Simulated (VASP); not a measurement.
Input of a VASP 6.6.1 run:

File INCAR:

```
PREC = Accurate
ENCUT = 600
EDIFF = 1E-7
ISMEAR = 1
SIGMA = 0.1
LREAL = F
LASPH = T
NELM = 80
ALGO = Normal
ISIF = 3
LWAVE = F
LCHARG = F
GGA = PE
IVDW = 12
IBRION = 2
NSW = 90
EDIFFG = -0.005
LUSENCCL = F
```

Contents of KPOINTS:

```
regular mesh
0
Gamma
  10 10 4
```

Contents of POSCAR:

```
NbTe2                                   
1.0
    7.1820157069     -1.8019804506      0.0498183800
    7.1820157069      1.8019804506      0.0498183800
   -3.1279329894      0.0000000000      8.6613186330
  Nb              Te            
     3     6
Direct
     0.3628163374952657    0.3628163374952657    0.7118409654631256
     0.6371836625047342    0.6371836625047342    0.2881590345368745
     0.0000000000000000    0.0000000000000000    1.0000000000000000
     0.7012045145919110    0.7012045145919110    0.6207342750866399
     0.2987954854080889    0.2987954854080889    0.3792657249133601
     0.9995139857360302    0.9995139857360302    0.3113513346906386
     0.0004860142639698    0.0004860142639698    0.6886486653093615
     0.3478134567098047    0.3478134567098047    0.9934449059824247
     0.6521865432901952    0.6521865432901952    0.0065550940175753
```

Potentials or basis: VASP PAW PBE potentials, release 64 (Nb_sv, Te).

Command:

```bash
$ cat potpaw_PBE.64/Nb_sv/POTCAR potpaw_PBE.64/Te/POTCAR > POTCAR
$ mpirun -np 1 vasp_std > vasp.out
```

Problem. What does it give for the band gap on the k mesh?

Solution. None (metal or under the smearing width).

Problem. Estimate the dispersion energy per atom.

Solution. -0.567 eV.

Forces in eV/Å, atoms in the order of the input:
```
Nb   0.000  0.000 -0.004
Nb   0.000  0.000  0.004
Nb   0.000  0.000  0.000
Te   0.000  0.000  0.000
Te   0.000  0.000  0.000
Te   0.001  0.000 -0.002
Te  -0.001  0.000  0.002
Te   0.000  0.000 -0.001
Te   0.000  0.000  0.001
```

 The run has no spin-orbit coupling, so splittings on Te are missing.

Time and hardware: the PBE+D3(BJ) cell relaxation behind this (9 atoms in its input) needed 33 min on one NVIDIA H100 GPU, with one MPI rank of AMD EPYC 7R13 (Zen 3). The host and GPU were shared with other jobs.
